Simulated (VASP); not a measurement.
## VASP inputs for SrC2 (strained database structure)

INCAR

```
PREC = Accurate
LWAVE = .FALSE.
SIGMA = 0.02
NSW = 0
LASPH = .TRUE.
ENCUT = 520
NBANDS = 27
ISIF = 2
LCHARG = .FALSE.
EDIFF = 1E-7
IBRION = -1
ISMEAR = -1
LREAL = .FALSE.
GGA = PE
NELM = 120
```

KPOINTS

```
KPOINTS created by Atomic Simulation Environment
0
Gamma
8 8 4
0 0 0
```

KPOINTS_OPT

```
special points
10
Reciprocal
0.0000000000 0.0000000000 0.0000000000 1
-0.3598109757 0.3598109757 0.0000000000 1
-0.6401890243 -0.3598109757 0.0000000000 1
-0.5000000000 -0.5000000000 0.0000000000 1
-0.5000000000 -0.5000000000 0.5000000000 1
-0.6699959560 -0.3300040440 0.5000000000 1
-0.3300040440 0.3300040440 0.5000000000 1
0.0000000000 0.0000000000 0.5000000000 1
-0.5000000000 0.0000000000 0.5000000000 1
0.1979170000 -0.1979170000 0.0000000000 1
```

POSCAR

```
Sr C
 1.0000000000000000
     3.3906444677000001   -2.1453357484000000    0.0186497391000000
     3.3906444677000001    2.1453357484000000    0.0186497391000000
    -2.2526214183000000    0.0000000000000000    7.0872106466000000
 Sr  C
   2   4
Cartesian
  1.7011784039750002  1.4292819233905680  5.3340577240500009
  2.8274891131250004 -1.4292819233905678  1.7904524007500000
  0.6665336014810009 -0.6052909383979690  3.9531402532447641
  2.7358232064689996 -0.6052909383979691  6.7149751948552376
  1.7928443106310012  0.6052909383979690  0.4095349299447639
  3.8621339156190002  0.6052909383979685  3.1713698715552359
```

VASP ran with the recommended PBE PAW datasets (36 valence electrons in the cell).

Question: Predict the results.

Answer: gap between bands v and c 1.81 eV; least direct gap 2.14 eV; pressure 8.4 GPa; largest force 0.77 eV/Å.

Band v is the last that the valence electrons fill when counted band by band, and c is the next. Levels in eV from the top of v:

```csv
point,v−1,v,c,c+1
Γ,-0.51,-0.39,3.16,4.15
C,-0.30,-0.12,3.29,5.18
C_2,-0.30,-0.12,3.29,5.18
Y_2,-0.73,-0.33,1.81,5.68
M_2,-0.31,-0.31,3.23,3.23
D,-0.18,-0.18,4.49,4.49
D_2,-0.18,-0.18,4.49,4.49
A,-0.22,-0.22,3.83,3.83
```

The PBE single point behind this (6 atoms in its input) took 3.8 min on one MPI rank of Intel Xeon Platinum 8488C. The command was `mpirun -np 1 vasp_std`. The host was shared with other jobs, which can slow a run.
